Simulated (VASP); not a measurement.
# LiBH4 in VASP: a series of runs, part 2 of 2

VASP 6.6.1. The steps go on from the part before.

### Step 3. Single point, r2SCAN+D3(BJ)

POSCAR reads:

```
LiBH4
1.0
    0.0000000000      2.8172480800      2.9330112080
    2.8172480800      0.0000000000      2.9330112080
    2.8172480800      2.8172480800      0.0000000000
Li B H
1 1 4
Direct
    0.0000000000      0.0000000000      0.0000000000
    0.5000000000      0.5000000000      0.5000000000
    0.3767870000      0.3767870000      0.3767870000
    0.8696400000      0.3767870000      0.3767870000
    0.3767870000      0.3767870000      0.8696400000
    0.3767870000      0.8696400000      0.3767870000
```

INCAR.step1 reads:

```
  ALGO = Normal
  EDIFF = 1E-4
  ENCUT = 520
  GGA = PE
  ISMEAR = -1
  LASPH = True
  LCHARG = False
  LREAL = False
  LWAVE = True
  NBANDS = 14
  NELM = 80
  PREC = Accurate
  SIGMA = 0.02
```

INCAR.step2 reads:

```
  ALGO = Normal
  EDIFF = 1E-7
  ENCUT = 520
  ISIF = 2
  ISMEAR = -1
  ISTART = 1
  IVDW = 12
  LASPH = True
  LCHARG = False
  LMIXTAU = True
  LREAL = False
  LWAVE = False
  METAGGA = R2SCAN
  NBANDS = 14
  NELM = 80
  PREC = Accurate
  SIGMA = 0.02
  VDW_A1 = 0.49484001
  VDW_A2 = 5.73083694
  VDW_S6 = 1.0
  VDW_S8 = 0.78981345
```

KPOINTS reads:

```
k-points
0
Gamma
  6 6 6
```

Potentials or basis: VASP PAW PBE potentials, release 64 (Li_sv, B, H).

Run with:

```console
$ cat potpaw_PBE.64/Li_sv/POTCAR potpaw_PBE.64/B/POTCAR potpaw_PBE.64/H/POTCAR > POTCAR
$ cp INCAR.step1 INCAR
$ mpirun -np 1 vasp_std > vasp.out
$ cp INCAR.step2 INCAR
$ mpirun -np 1 vasp_std > vasp.out
```

OUTCAR:

```text
EDIFF = 1E-7
   ENCUT = 520
   ISIF = 2
   ISMEAR = -1
   ISTART = 1
   IVDW = 12
   LASPH = True
   LREAL = False
   METAGGA = R2SCAN
   NELM = 80
   PREC = Accurate
 IVDW          = 12

 ion  position               nearest neighbor table
   1  0.000  0.000  0.000-
   2  0.500  0.500  0.500-   3 1.22   5 1.22   4 1.22   6 1.22
   3  0.377  0.377  0.377-   2 1.22
   4  0.870  0.377  0.377-   2 1.22
   5  0.377  0.377  0.870-   2 1.22
   6  0.377  0.870  0.377-   2 1.22

  LATTYP: Found a body centered tetragonal cell.
 ALAT       =     3.9841904433
 C/A-ratio  =     1.4723248046

  Lattice vectors:

 A1 = (  -2.8172480800,   0.0000000000,   2.9330112080)
 A2 = (   2.8172480800,   0.0000000000,   2.9330112080)
 A3 = (   0.0000000000,   2.8172480800,  -2.9330112080)

Analysis of symmetry for initial positions (statically):
=====================================================================
 Subroutine PRICEL returns:
 Original cell was already a primitive cell.

 Routine SETGRP: Setting up the symmetry group for a
 body centered tetragonal supercell.

 Subroutine GETGRP returns: Found  8 space group operations
 (whereof  8 operations were pure point group operations)
 out of a pool of 16 trial point group operations.

The static configuration has the point symmetry D_2d.

Analysis of symmetry for dynamics (positions and initial velocities):
=====================================================================
 Subroutine PRICEL returns:
 Original cell was already a primitive cell.

 Routine SETGRP: Setting up the symmetry group for a
 body centered tetragonal supercell.

 Subroutine GETGRP returns: Found  8 space group operations
 (whereof  8 operations were pure point group operations)
 out of a pool of 16 trial point group operations.

The dynamic configuration has the point symmetry D_2d.

 Subroutine INISYM returns: Found  8 space group operations
 (whereof  8 operations are pure point group operations),
 and found     1 'primitive' translations

[... 137 lines left out ...]
   NGX = 15   NGY = 15   NGZ = 15

 number of electron       9.9999994 magnetization

 Free energy of the ion-electron system (eV)
  ---------------------------------------------------
  ext. energy  EPLUGINS =         0.00000000
  ---------------------------------------------------
  free energy    TOTEN  =       -25.40338603 eV

  energy without entropy =      -25.40338603  energy(sigma->0) =      -25.40338603

 E-fermi :  -1.9681     XC(G=0):  -8.4212

 val. band max:       -2.3861868182   @ k =   0.0000   0.0000   0.0000
 cond. band min:       4.1267763435   @ k =   0.5000   0.0000   0.5000
 fundamental gap:      6.5129631617
 Fermi energy:        -1.9680637537

 k-point     1 :       0.0000    0.0000    0.0000
  band No.  band energies     occupation
      1     -48.1089      2.00000
      2     -10.6079      2.00000
      3      -2.6666      2.00000
      4      -2.3862      2.00000
      5      -2.3862      2.00000
      6       5.6795      0.00000
      7       7.0903      0.00000
      8       7.0903      0.00000
      9       7.1135      0.00000
     10       9.1640      0.00000
     11      10.7192      0.00000
     12      11.4127      0.00000
     13      11.4132      0.00000
     14      12.2683      0.00000
[... 377 lines left out ...]
      1     -48.1081      2.00000
      2      -8.8813      2.00000
      3      -5.6421      2.00000
      4      -3.6260      2.00000
      5      -3.3661      2.00000
      6       4.6441      0.00000
      7       6.0394      0.00000
      8       8.3257      0.00000
      9       8.9758      0.00000
     10      10.3676      0.00000
     11      12.6988      0.00000
     12      13.7675      0.00000
     13      15.7929      0.00000
     14      16.3500      0.00000

 [... further k-points ...]

------------------------ aborting loop because EDIFF is reached ----------------------------------------

 Edisp (eV)   -0.24486

 E8    (eV) :    -0.0542

  FORCE on cell =-STRESS in cart. coord.  units (eV):
  Direction    XX          YY          ZZ          XY          YZ          ZX
  --------------------------------------------------------------------------------------
  -------------------------------------------------------------------------------------
  Total      -0.43749    -0.43749    -0.84395     0.00000    -0.00000    -0.00000
  in kB     -15.05530   -15.05530   -29.04250     0.00000    -0.00000    -0.00000
  external pressure =      -19.72 kB  Pullay stress =        0.00 kB

 VOLUME and BASIS-vectors are now :
 -----------------------------------------------------------------------------
  energy-cutoff  :      520.00
  volume of cell :       46.56
      direct lattice vectors                 reciprocal lattice vectors
     0.000000000  2.817248080  2.933011208    -0.177478158  0.177478158  0.170473266
     2.817248080  0.000000000  2.933011208     0.177478158 -0.177478158  0.170473266
     2.817248080  2.817248080  0.000000000     0.177478158  0.177478158 -0.170473266

 POSITION                                       TOTAL-FORCE (eV/Angst)
 -----------------------------------------------------------------------------------
      0.00000      0.00000      0.00000         0.000000     -0.000000     -0.000000
      2.81725      2.81725      2.93301        -0.000000     -0.000000     -0.000000
      2.12300      2.12300      2.21024         0.056797      0.056797      0.195987
      2.12300      3.51149      3.65578         0.056797     -0.056797     -0.195987
      3.51149      3.51149      2.21024        -0.056797     -0.056797      0.195987
      3.51149      2.12300      3.65578        -0.056797      0.056797     -0.195987
 -----------------------------------------------------------------------------------
    total drift:                               -0.000304     -0.000304     -0.000315

  FREE ENERGIE OF THE ION-ELECTRON SYSTEM (eV)
  ---------------------------------------------------
  free  energy   TOTEN  =       -25.6482414616 eV

  energy  without entropy=      -25.6482414616  energy(sigma->0) =      -25.64824146
```

OUTCAR.step1:

```text
EDIFF = 1E-4
   ENCUT = 520
   GGA = PE
   ISMEAR = -1
   LASPH = True
   LREAL = False
[... 645 lines left out ...]
      2.12300      3.51149      3.65578        -0.022855      0.022855     -0.104004
      3.51149      3.51149      2.21024         0.022855      0.022855      0.104004
      3.51149      2.12300      3.65578         0.022855     -0.022855     -0.104004
 -----------------------------------------------------------------------------------
    total drift:                               -0.000302     -0.000302     -0.000313

  FREE ENERGIE OF THE ION-ELECTRON SYSTEM (eV)
  ---------------------------------------------------
  free  energy   TOTEN  =       -23.7717440032 eV

  energy  without entropy=      -23.7717440032  energy(sigma->0) =      -23.77174400
```

OSZICAR.step1:

```text
N       E                     dE             d eps       ncg     rms          rms(c)
DAV:   1     0.627555587478E+01    0.62756E+01   -0.37219E+03   840   0.637E+02
DAV:   2    -0.247189055081E+02   -0.30994E+02   -0.29838E+02  1092   0.122E+02
DAV:   3    -0.262464258020E+02   -0.15275E+01   -0.15242E+01  1200   0.232E+01
DAV:   4    -0.262722588375E+02   -0.25833E-01   -0.25831E-01  1074   0.290E+00
DAV:   5    -0.262724698132E+02   -0.21098E-03   -0.21098E-03  1204   0.243E-01    0.760E+00
DAV:   6    -0.242387401465E+02    0.20337E+01   -0.24648E+00  1008   0.658E+00    0.394E+00
DAV:   7    -0.237855296950E+02    0.45321E+00   -0.10487E+00  1094   0.433E+00    0.124E+00
DAV:   8    -0.237674462277E+02    0.18083E-01   -0.80544E-02  1138   0.169E+00    0.205E-01
DAV:   9    -0.237716013750E+02   -0.41551E-02   -0.97644E-03  1158   0.562E-01    0.135E-01
DAV:  10    -0.237716819139E+02   -0.80539E-04   -0.12518E-03  1032   0.161E-01    0.259E-02
DAV:  11    -0.237717440032E+02   -0.62089E-04   -0.11208E-04  1062   0.627E-02
   1 F= -.23771744E+02 E0= -.23771744E+02  d E =-.124851E-12
```

It took 66 s on 1 thread of AMD EPYC 9R45 (Zen 5), shared host; peak memory 0.15 GiB.

What came out:

* Free energy: -25.6482 eV
* Largest force: 0.212 eV/Å
* Band gap on the k mesh: 6.51 eV, indirect (least direct gap 6.87 eV)
* Dispersion energy per atom: -0.041 eV

Forces in eV/Å, atoms in the order of the input:
```
Li   0.000  0.000  0.000
B    0.000  0.000  0.000
H    0.057  0.057  0.196
H    0.057 -0.057 -0.196
H   -0.057 -0.057  0.196
H   -0.057  0.057 -0.196
```

Levels at points of the mesh, in eV from the valence-band top:
```csv
k point,band 3,band 4,band 5,band 6,band 7,band 8
"(0.00, 0.00, 0.00)",-0.28,0.00,0.00,8.07,9.48,9.48
"(0.50, 0.00, 0.00)",-3.21,-0.55,-0.26,6.61,8.99,9.30
"(0.50, 0.50, 0.00)",-3.78,-0.89,-0.89,6.81,8.01,11.80
"(0.50, 0.00, 0.50)",-3.58,-1.13,-1.13,6.51,7.86,12.05
```

Caveat: the cutoff is under 1.25 times the usual one of these potentials, so pressure, stress and relaxed cells hold a basis-set (Pulay) error; the PAW data sets were made with another functional, which shifts forces and pressure a little. A k mesh can miss the band edges.

### Step 4. Single point, r2SCAN+D3(BJ)

POSCAR: that of step 3 with these lines changed.

```diff
@@ -2,5 +2,5 @@
 1.0
-    0.0000000000      2.8172480800      2.9330112080
-    2.8172480800      0.0000000000      2.9330112080
-    2.8172480800      2.8172480800      0.0000000000
+    0.0000000000      2.8743544600      2.8176254331
+    2.8743544600      0.0000000000      2.8176254331
+    2.8743544600      2.8743544600      0.0000000000
 Li B H
```

INCAR.step1 reads:

```
SYSTEM = LiBH4
ALGO     = Normal         ! electronic algorithm
EDIFF    = 1E-4           ! SCF threshold, eV
ENCUT    = 520            ! plane-wave cutoff, eV
GGA      = PE             ! functional
ISMEAR   = -1             ! smearing method
LASPH    = .True.         ! aspherical terms in the spheres
LCHARG   = .False.        ! write CHGCAR
LREAL    = .False.        ! projectors in reciprocal space
LWAVE    = .True.         ! write WAVECAR
NBANDS   = 14             ! bands
NELM     = 60             ! most SCF steps
PREC     = Accurate       ! precision mode
SIGMA    = 0.02           ! smearing width, eV
```

INCAR.step2 reads:

```
SYSTEM = LiBH4
ALGO     = Normal         ! electronic algorithm
EDIFF    = 1E-6           ! SCF threshold, eV
ENCUT    = 520            ! plane-wave cutoff, eV
ISIF     = 2              ! what is computed and relaxed
ISMEAR   = -1             ! smearing method
ISTART   = 1            
IVDW     = 12             ! dispersion correction
LASPH    = .True.         ! aspherical terms in the spheres
LCHARG   = .False.        ! write CHGCAR
LMIXTAU  = .True.       
LREAL    = .False.        ! projectors in reciprocal space
LWAVE    = .False.        ! write WAVECAR
METAGGA  = R2SCAN         ! meta-GGA
NBANDS   = 14             ! bands
NELM     = 60             ! most SCF steps
PREC     = Accurate       ! precision mode
SIGMA    = 0.02           ! smearing width, eV
VDW_A1   = 0.49484001   
VDW_A2   = 5.73083694   
VDW_S6   = 1.0          
VDW_S8   = 0.78981345
```

KPOINTS reads:

```
k-points
0
Gamma
  6 6 6
  0 0 0
```

Run with:

```console
$ cat potpaw_PBE.64/Li_sv/POTCAR potpaw_PBE.64/B/POTCAR potpaw_PBE.64/H/POTCAR > POTCAR
$ cp INCAR.step1 INCAR
$ mpirun -np 1 vasp_std > vasp.out
$ cp INCAR.step2 INCAR
$ mpirun -np 1 vasp_std > vasp.out
```

It took 49 s on 1 thread of AMD EPYC 9R45 (Zen 5), shared host; peak memory 0.15 GiB.

The run converged. Its results:

```yaml
Free_energy: -25.6524 eV
Largest_force: 0.181 eV/Å
Band_gap_on_the_k_mesh: 6.52 eV, indirect (least direct gap 6.97 eV)
Dispersion_energy_per_atom: -0.041 eV
```

Forces in eV/Å, atoms in the order of the input:
```
Li   0.000  0.000  0.000
B    0.000  0.000  0.000
H    0.122  0.122  0.053
H    0.122 -0.122 -0.053
H   -0.122 -0.122  0.053
H   -0.122  0.122 -0.053
```

Levels at points of the mesh, in eV from the valence-band top:
```tsv
k point	band 2	band 3	band 4	band 5	band 6	band 7	band 8	band 9
(0.00, 0.00, 0.00)	-8.21	-0.13	-0.13	0.00	8.08	9.48	9.49	9.49
(0.50, 0.00, 0.00)	-6.96	-3.20	-0.47	-0.33	6.64	9.04	9.22	12.06
(0.50, 0.50, 0.00)	-6.25	-3.58	-1.12	-1.12	6.52	7.86	12.33	12.33
(0.50, 0.00, 0.50)	-6.31	-3.67	-1.01	-1.01	6.67	7.94	12.07	12.29
```

Caveat: the cutoff is under 1.25 times the usual one of these potentials, so pressure, stress and relaxed cells hold a basis-set (Pulay) error; the PAW data sets were made with another functional, which shifts forces and pressure a little.

### Step 5. Overview

| cell | gap on the mesh (eV) | largest force (eV/Å) |
| --- | --- | --- |
| a = 4.038 Å, angles 60.0°, 6 atoms | 6.70 | 0.17 |
| a = 4.067, b = 4.067, c = 3.984 Å, angles 60.7, 60.7, 58.7°, 6 atoms | 6.51 | 0.21 |
| a = 4.025, b = 4.025, c = 4.065 Å, angles 59.7, 59.7, 60.7°, 6 atoms | 6.52 | 0.18 |

Alike in all rows: task single point; level r2SCAN+D3(BJ); potentials or basis VASP PAW PBE potentials, release 64 (Li_sv, B, H); no spin polarisation; k mesh 6 × 6 × 6; cutoff (eV) 520; smearing fermi-dirac 0.02 eV.

Caveats: the cutoff is under 1.25 times the usual one of these potentials, so pressure, stress and relaxed cells hold a basis-set (Pulay) error; the PAW data sets were made with another functional, which shifts forces and pressure a little.

Total energies depend on the potentials used, so only differences within one code and one set of settings carry meaning.
